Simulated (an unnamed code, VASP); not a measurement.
# SnPHO3 in two plane-wave programs, part 2 of 2

Wanted: the spread between two codes on one cell, functional and k mesh. The cell is taken from a series of runs on this material, whose earlier steps may have relaxed, scaled, displaced or heated it; both programs get it as it stands.

VASP 6.6.1 and the unnamed code.

So far. Step 2 (VASP: single point, HSE06): The k-mesh is coarse for exact exchange; levels may shift by about 0.1 eV on a finer one.

## 3. The unnamed code: single point, HSE06

Level of this step: the unnamed code beside VASP: Kohn-Sham DFT, plane waves, HSE06 (unnamed code).

The unnamed code runs on its PAW soft_1 files.

The same cell, functional and mesh now go to the unnamed code, which takes its cutoff from its data sets.

input.yaml

```yaml
crystal:
  lattice:
    - [3.53785, -6.1734, 0.0]
    - [3.53785, 6.1734, 0.0]
    - [-2.4064519505, 0.0, 3.9960340443]
  atoms:
    - { symbol: Sn, position: [0.035710479, 0.7589849413, 0.9440124776] }
    - { symbol: Sn, position: [0.7589849413, 0.035710479, 0.4440124776] }
    - { symbol: H, position: [0.4120496718, 0.3005916102, 0.8945607786] }
    - { symbol: H, position: [0.3005916102, 0.4120496718, 0.3945607786] }
    - { symbol: P, position: [0.6385781184, 0.3652320527, 0.1084469588] }
    - { symbol: P, position: [0.3652320527, 0.6385781184, 0.6084469588] }
    - { symbol: O, position: [0.7622486478, 0.6067831838, 0.4200657007] }
    - { symbol: O, position: [0.6067831838, 0.7622486478, 0.9200657007] }
    - { symbol: O, position: [0.5658287099, 0.1425607293, 0.1731225721] }
    - { symbol: O, position: [0.1425607293, 0.5658287099, 0.6731225721] }
    - { symbol: O, position: [0.7928853685, 0.3992664872, 0.9166615122] }
    - { symbol: O, position: [0.3992664872, 0.7928853685, 0.4166615122] }
kpoints:
  mp_grid: { grid: [2, 2, 4] }
  band_path:
    path:
      - [0.0, 0.0, 0.0]
      - [0.0, 0.0, -0.5]
      - [-0.48091929, 0.48091929, -0.5]
      - [0.48091929, 0.51908071, -0.5]
      - [0.5, 0.5, -0.5]
      - [-0.5, 0.5, 0.0]
      - [0.0, 0.5, -0.5]
      - [0.0, 0.5, 0.0]
      - [0.1, 0.1, -0.1]
      - [0.0, 0.0, -0.45]
    npoints: 1
hamiltonian:
  xc: hse06
  pseudopotentials: { kind: paw, paw: { folder: soft_1 } }
scf:
  occupations: { method: fixed }
  n_extra_bands: 8
output:
  eigenvalues: true
```

On the command line:

```
$ dft run input.yaml --threads 2 --pin off --max-ram 92160MiB --backend cuda --events-out ev --progress --plain --runs-dir out --devices 1 --max-vram 13GiB
```

Numbers of over 12 decimals in the logs are rounded to 6 here.

What it wrote:

```text
scf.n_extra_bands = 8 over 38 filled bands (N_el = 76.0): the run solves 46 bands
GPUs: using 1 of 1 available (devices: 1).
Engine: dft, x86_64-unknown-linux-gnu
Pseudopotentials: kind: paw
Pseudopotential: Sn, paw, valence charge 14, recommended cutoff 420 eV (normal), soft_1/Sn.paw
Pseudopotential: H, paw, valence charge 1, recommended cutoff 420 eV (normal), soft_1/H.paw
Pseudopotential: P, paw, valence charge 5, recommended cutoff 420 eV (normal), soft_1/P.paw
Pseudopotential: O, paw, valence charge 6, recommended cutoff 420 eV (normal), soft_1/O.paw
Functional definition: HSE06
  parameter a = 0.25
  parameter omega = 0.11/bohr
  exchange = pbe_x - a*pbe_x_sr(omega) + a*exact_x_sr(omega)
  correlation = pbe_c
davidson cushion auto → on  (no smearing: the cushion is to keep the highest requested band from converging to the state above it; pin scf.eigensolver.cushion to override)
device memory: the entry about to start is reckoned to put 2.0 GiB on a device that reports 47.5 GiB free (of which the cap on the GPU budget leaves the run 13.0 GiB)
GPU FFT provider: cuFFT
GPU libraries: cuBLAS 13.8.2, cuFFT 12.4.0, cuSOLVER 12.3.4
Crystal: 12 atoms, lattice volume = 174.551 Å³
Basis set: ecut = 420 eV, 3391 PW (Γ)
Bands: 46, of which v1, the nominal top of the filled ones, is band 38 counted from 1 (37 counted from 0)
Symmetry: 2 space group operations
Space group: Cc (ITA 9), of the structure as read, at distance tolerance 5.6e-5 Å
k-points: 9 of 16 (time reversal used)
Non-local potential: Sn, projectors of the file, l = 0: 2, l = 1: 2, l = 2: 2, l = 3: 1
Non-local potential: H, projectors of the file, l = 0: 2, l = 1: 1
Non-local potential: P, projectors of the file, l = 0: 2, l = 1: 2, l = 2: 1
Non-local potential: O, projectors of the file, l = 0: 2, l = 1: 2, l = 2: 1
PAW form: soft (Blöchl's): semilocal exchange-correlation on the pseudo side does not see the compensation charge
PAW frozen core: Sn, regenerated for the run's functional, and the local potential with it (the file was generated under x = pbe(κ = 0.804, μ = 0.219515), c = pbe(β = 0.066725))
PAW frozen core: P, regenerated for the run's functional, and the local potential with it (the file was generated under x = pbe(κ = 0.804, μ = 0.219515), c = pbe(β = 0.066725))
PAW frozen core: O, regenerated for the run's functional, and the local potential with it (the file was generated under x = pbe(κ = 0.804, μ = 0.219515), c = pbe(β = 0.066725))
PAW one-centre angular grid: Sn, 590 points (default); XC on 64 Gauss nodes
PAW one-centre angular grid: H, 110 points (default); XC on 64 Gauss nodes
PAW one-centre angular grid: P, 110 points (default); XC on 64 Gauss nodes
PAW one-centre angular grid: O, 110 points (default); XC on 96 Gauss nodes
Initial density: superposition of atomic densities (chi_scale 0.1, normalization cell, long waves kept (reshape's long-wave potential 0.29 eV rms))
Initial wavefunctions: pseudopotential atomic-orbital guess
GPU buffer pool allocated for 73728 grid points (all kernels)
GPU transforms: local potential and band sums: pruned to the plane-wave sphere, on 48×48×32
Functional: x = pbe(κ = 0.804, μ = 0.219515), c = pbe(β = 0.066725), warm-up for x = pbe(κ = 0.804, μ = 0.219515) + 0.25 (exact − pbe) at short range (hse, ω = 0.207870 Å⁻¹), c = pbe(β = 0.066725); HSE06 as pw.x's `hse` composes it (authors' and Libxc's form: `xc: wpbeh`)
SCF iter   1: F=—  HF=-17002.107571 eV  |F-HF|=—  |Δ(HF+E_count)|=         —  Δρ=7.86e-2  dr2=9.61e0  ethr=1.00e-1  ⟨swp⟩=5.0  Hψ=1384  notcnv=0
preconditioner: auto → none  [insulator: Δε(μ)=3.865 eV  Ē_g=16.898 eV  n_scr=42 (ndim 8)  ℏωp=24.5 eV  f_vac=0.041]
SCF iter   2: F=—  HF=-16999.817211 eV  |F-HF|=—  |Δ(HF+E_count)|=    2.29e0  Δρ=3.71e-2  dr2=1.40e0  ethr=1.26e-2  ⟨swp⟩=3.9  Hψ=1232  notcnv=0  defer=1
SCF iter   3: F=—  HF=-16999.637471 eV  |F-HF|=—  |Δ(HF+E_count)|=   1.80e-1  Δρ=1.74e-2  dr2=4.42e-1  ethr=1.85e-3  ⟨swp⟩=3.3  Hψ=1189  notcnv=0
SCF iter   4: F=—  HF=-16999.576606 eV  |F-HF|=—  |Δ(HF+E_count)|=   6.09e-2  Δρ=6.76e-3  dr2=5.36e-2  ethr=5.82e-4  ⟨swp⟩=3.0  Hψ=1073  notcnv=0
SCF iter   5: F=—  HF=-16999.574039 eV  |F-HF|=—  |Δ(HF+E_count)|=   2.57e-3  Δρ=2.94e-3  dr2=1.26e-2  ethr=7.05e-5  ⟨swp⟩=3.0  Hψ=1135  notcnv=0
iter 6 solved again at ethr=7.19e-7 eV; its pass at ethr=1.66e-5 eV (dr2=5.47e-4 eV) is discarded
SCF iter   6: F=-16999.572138 eV  HF=-16999.572190 eV  |F-HF|=5.15e-5  |Δ(HF+E_count)|=   1.85e-3  Δρ=7.50e-4  dr2=6.21e-4  ethr=7.19e-7  ⟨swp⟩=3.6  Hψ=2120  notcnv=0
SCF 1 stopped early in 6 iterations: F = -16999.572138 eV  dr2 = 6.21e-4
  greatest PAW one-centre occupation: 0.993 electrons in one spin orbital (limit 2), on the Sn atom at site 1 (counted from 0), in its partial waves of l = 2
device memory: the entry about to start is reckoned to put 2.6 GiB on a device that reports 47.6 GiB free (of which the cap on the GPU budget leaves the run 13.0 GiB)
GPU FFT provider: cuFFT
GPU libraries: cuBLAS 13.8.2, cuFFT 12.4.0, cuSOLVER 12.3.4
Initial density: handed on by an earlier stage of this run
Initial wavefunctions: those handed on with the density
GPU buffer pool allocated for 73728 grid points (all kernels)
GPU transforms: local potential and band sums: pruned to the plane-wave sphere, on 48×48×32
Functional: x = pbe(κ = 0.804, μ = 0.219515) + 0.25 (exact − pbe) at short range (hse, ω = 0.207870 Å⁻¹), c = pbe(β = 0.066725); HSE06 as pw.x's `hse` composes it (authors' and Libxc's form: `xc: wpbeh`)
Exchange kernel: α = 0.2500, screened, ω = 0.2079 Å⁻¹, Wigner–Seitz truncation, v(0) = 1019.4416 eV·Å³, q-mesh 2×2×4, nearest image of the exchange supercell L = 14.15 Å, pair-density grid 30×30×20, without the augmentation charges, whose exchange is taken in its separable form by FFT convolution over the k-point mesh (sized by the pseudopotential files, 40×45×27 at the most), smooth part of the exact exchange by density-matrix convolution in up to 2.26 GiB of GPU memory as planned if the GPU has room (build and FFT work areas not counted)
Frozen-core exchange: fock
SCF iter   1: F=—  HF=-17007.622543 eV  |F-HF|=—  |Δ(HF+E_count)|=         —  Δρ=7.62e-3  dr2=9.16e-2  ethr=8.17e-6  ⟨swp⟩=7.4  Hψ=2132  notcnv=0
preconditioner: auto → none  [insulator: Δε(μ)=4.532 eV  Ē_g=18.655 eV  n_scr=42 (ndim 8)  ℏωp=24.5 eV  f_vac=0.114]
SCF iter   2: F=—  HF=-17007.593717 eV  |F-HF|=—  |Δ(HF+E_count)|=   2.88e-2  Δρ=3.23e-3  dr2=1.34e-2  ethr=8.17e-6  ⟨swp⟩=4.1  Hψ=1551  notcnv=0
SCF iter   3: F=—  HF=-17007.621538 eV  |F-HF|=—  |Δ(HF+E_count)|=   2.78e-2  Δρ=2.11e-3  dr2=8.55e-3  ethr=8.17e-6  ⟨swp⟩=4.0  Hψ=1405  notcnv=0
SCF iter   4: F=—  HF=-17007.619098 eV  |F-HF|=—  |Δ(HF+E_count)|=   2.44e-3  Δρ=4.77e-4  dr2=6.83e-4  ethr=8.17e-6  ⟨swp⟩=3.4  Hψ=1172  notcnv=0
SCF iter   5: F=—  HF=-17007.618978 eV  |F-HF|=—  |Δ(HF+E_count)|=   1.20e-4  Δρ=7.45e-5  dr2=7.95e-5  ethr=6.20e-7  ⟨swp⟩=3.1  Hψ=1081  notcnv=0
SCF iter   6: F=—  HF=-17007.619658 eV  |F-HF|=—  |Δ(HF+E_count)|=   6.80e-4  Δρ=3.02e-4  dr2=1.53e-4  ethr=1.03e-8  ⟨swp⟩=6.7  Hψ=1854  notcnv=0  defer=4
SCF iter   7: F=-17007.619615 eV  HF=-17007.619616 eV  |F-HF|=7.28e-7  |Δ(HF+E_count)|=   4.27e-5  Δρ=2.56e-5  dr2=2.37e-6  ethr=1.03e-8  ⟨swp⟩=4.3  Hψ=1613  notcnv=0
SCF 2 stopped early in 7 iterations: F = -17007.619615 eV  dr2 = 2.37e-6
  greatest PAW one-centre occupation: 0.994 electrons in one spin orbital (limit 2), on the Sn atom at site 0 (counted from 0), in its partial waves of l = 2
hybrid outer 1: dexx = +3.371e-2 eV, tail = 1.16e-4 eV
GPU FFT provider: cuFFT
GPU libraries: cuBLAS 13.8.2, cuFFT 12.4.0, cuSOLVER 12.3.4
GPU buffer pool allocated for 73728 grid points (all kernels)
GPU transforms: local potential and band sums: pruned to the plane-wave sphere, on 48×48×32
Exchange kernel: α = 0.2500, screened, ω = 0.2079 Å⁻¹, Wigner–Seitz truncation, v(0) = 1019.4416 eV·Å³, q-mesh 2×2×4, nearest image of the exchange supercell L = 14.15 Å, pair-density grid 30×30×20, without the augmentation charges, whose exchange is taken in its separable form by FFT convolution over the k-point mesh (sized by the pseudopotential files, 40×45×27 at the most), smooth part of the exact exchange by density-matrix convolution in up to 2.26 GiB of GPU memory as planned if the GPU has room (build and FFT work areas not counted)
Frozen-core exchange: fock
SCF iter   1: F=—  HF=-17007.619113 eV  |F-HF|=—  |Δ(HF+E_count)|=         —  Δρ=5.78e-5  dr2=4.81e-6  ethr=7.63e-7  ⟨swp⟩=3.3  Hψ=992  notcnv=0
preconditioner: auto → none  [insulator: Δε(μ)=4.529 eV  Ē_g=18.619 eV  n_scr=42 (ndim 8)  ℏωp=24.5 eV  f_vac=0.119]
SCF iter   2: F=—  HF=-17007.619114 eV  |F-HF|=—  |Δ(HF+E_count)|=   9.18e-7  Δρ=2.34e-5  dr2=7.11e-7  ethr=4.61e-9  ⟨swp⟩=5.0  Hψ=1595  notcnv=0
SCF iter   3: F=—  HF=-17007.619115 eV  |F-HF|=—  |Δ(HF+E_count)|=   1.65e-6  Δρ=1.24e-5  dr2=1.43e-7  ethr=6.33e-10  ⟨swp⟩=5.6  Hψ=1411  notcnv=0
iter 4 solved again at ethr=1.43e-11 eV; its pass at ethr=1.65e-10 eV (dr2=1.08e-8 eV) is discarded
SCF iter   4: F=-17007.619115 eV  HF=-17007.619115 eV  |F-HF|=2.69e-10  |Δ(HF+E_count)|=   1.51e-8  Δρ=4.51e-6  dr2=1.59e-8  ethr=1.43e-11  ⟨swp⟩=3.0  Hψ=1933  notcnv=0
SCF 3 converged in 4 iterations: F = -17007.619115 eV  dr2 = 1.59e-8
hybrid outer 2: dexx = +1.814e-6 eV, tail = 6.91e-8 eV, Δε = 3.20e-3 eV (about 1.08e-4 eV left of the loop's levels)
device memory: the entry about to start is reckoned to put 1.1 GiB on a device that reports 48.1 GiB free (of which the cap on the GPU budget leaves the run 13.0 GiB)
NSCF: frozen V_eff on 10 k-points
hybrid SCF converged: 2 outer / 11 inner (+6 warm-up), last move |dexx| = 1.81e-6 eV, tail = 6.91e-8 eV
Stability not checked: this state was not tested for a lower state beside it, because the functional holds exact exchange (a hybrid, or Hartree-Fock), whose exchange loop this test does not read (fock_operator; see scf.lower_state_search)
Free energy (F): -17007.619115 eV
Frozen-core exchange: fock
Harris-Foulkes:  -17007.619115 eV  (|F-HF|=2.69e-10)
Internal energy: -17007.619115 eV  (E = F + TS)
E sigma→0 (E₀):  -17007.619115 eV
Fermi energy:    3.975660 eV
--- Per-component energies (eV) ---
  E_band       = -601.751607
  E_kinetic    = 1538.181391
  E_local      = -6068.275659  (includes V_loc(G=0)·N_el)
  E_nonlocal   = 651.280407
  E_hartree    = 2601.170929
  E_xc         = -681.779910
  E_vxc        = -685.946813  (∫ρ·V_xc dr)
  E_exx        = -211.302836  (= α·E_x^exact, valence–valence)
  E_paw        = -10796.458324  (= ΣΔE_a)
  E_vpaw       = -816.729670  (= ΣTr[D̂ρ^β])
  E_aug_tail   = 0.003065  (compensation charges beyond the density's cutoff)
  E_ewald      = -4040.644668
  E_core_change = 0.206489  (= ΣΔE_core)
  E_smearing   = -0.000000  (= −TS)
  E_closure    = -0.000000  (closes the sum)
  Σ components = -17007.619115   (vs F -17007.619115, Δ=0.00e0)
--- Band table (eV; the first three rows and the last of 9) ---
  k-point 0: bands = [... 34 lower, 1.6903, 1.6933, 2.9246, 3.9757, 8.7451, 10.0823, 10.1421, 10.3783, ... 4 higher]
  k-point 1: bands = [... 34 lower, 1.6254, 1.9882, 2.7653, 3.6480, 8.7479, 9.3839, 10.1421, 10.7802, ... 4 higher]
  k-point 2: bands = [... 34 lower, 2.0316, 2.0316, 3.0284, 3.0284, 8.5048, 8.5048, 10.5997, 10.5997, ... 4 higher]
  k-point 8: bands = [... 34 lower, 2.0286, 2.0286, 3.0950, 3.0950, 8.5688, 8.5688, 10.0634, 10.0634, ... 4 higher]
```

Elapsed: 31 s, on 1 × NVIDIA H100 80GB HBM3 (shared by up to 6 runs) with 2 threads of AMD EPYC 7R13 (Zen 3), shared host; peak memory 1.3 GiB.

The column dr2 measures how far the density is from self-consistency, as an energy; F and HF (Harris–Foulkes) agree once it is small.

## 4. Differences

Known differences besides the potentials themselves: exact exchange at q = 0 is treated differently, which shows on coarse meshes; VASP keeps PBE cores, the unnamed code makes them for the functional; fixed occupations in the unnamed code, narrow Gaussian smearing in VASP; the cutoff is 420 eV in the unnamed code and 520 eV in VASP; VASP takes a coarser grid for exact exchange (PRECFOCK = Fast). Total energies have different zeros and are not compared.

Both answers:

| quantity | unnamed code | VASP | difference |
| --- | --- | --- | --- |
| gap on the k mesh (eV) | 4.529 | 4.505 | +0.024 |

A gap on the mesh is an upper bound, since the band edges may lie between its points.

## 5. Results

```
difference in gap on the k mesh (single point, HSE06) : 0.024 eV
```

What this shows: The difference in gap on the k mesh is 0.024 eV (single point, HSE06), within the 0.08 eV picked in this series as the mark of a large difference. Such differences can come from data sets, numerical settings and the points named under the comparisons, not from the functional's error against experiment.

[Lines on the potential files, build, host, timing and source positions are cut from VASP's logs without a mark.]

[Logs are printed without paths, hosts, clocks, repeated set-up lines and the standing remarks that a program may print on its own settings, such as how far it seeks lower states.]

[Hosts, paths, dates, database ids (printed as entryN), source tags and the programs' standing remarks are cut or masked in the printed files.]

[VASP runs that did not converge can be left out without a line of their own.]
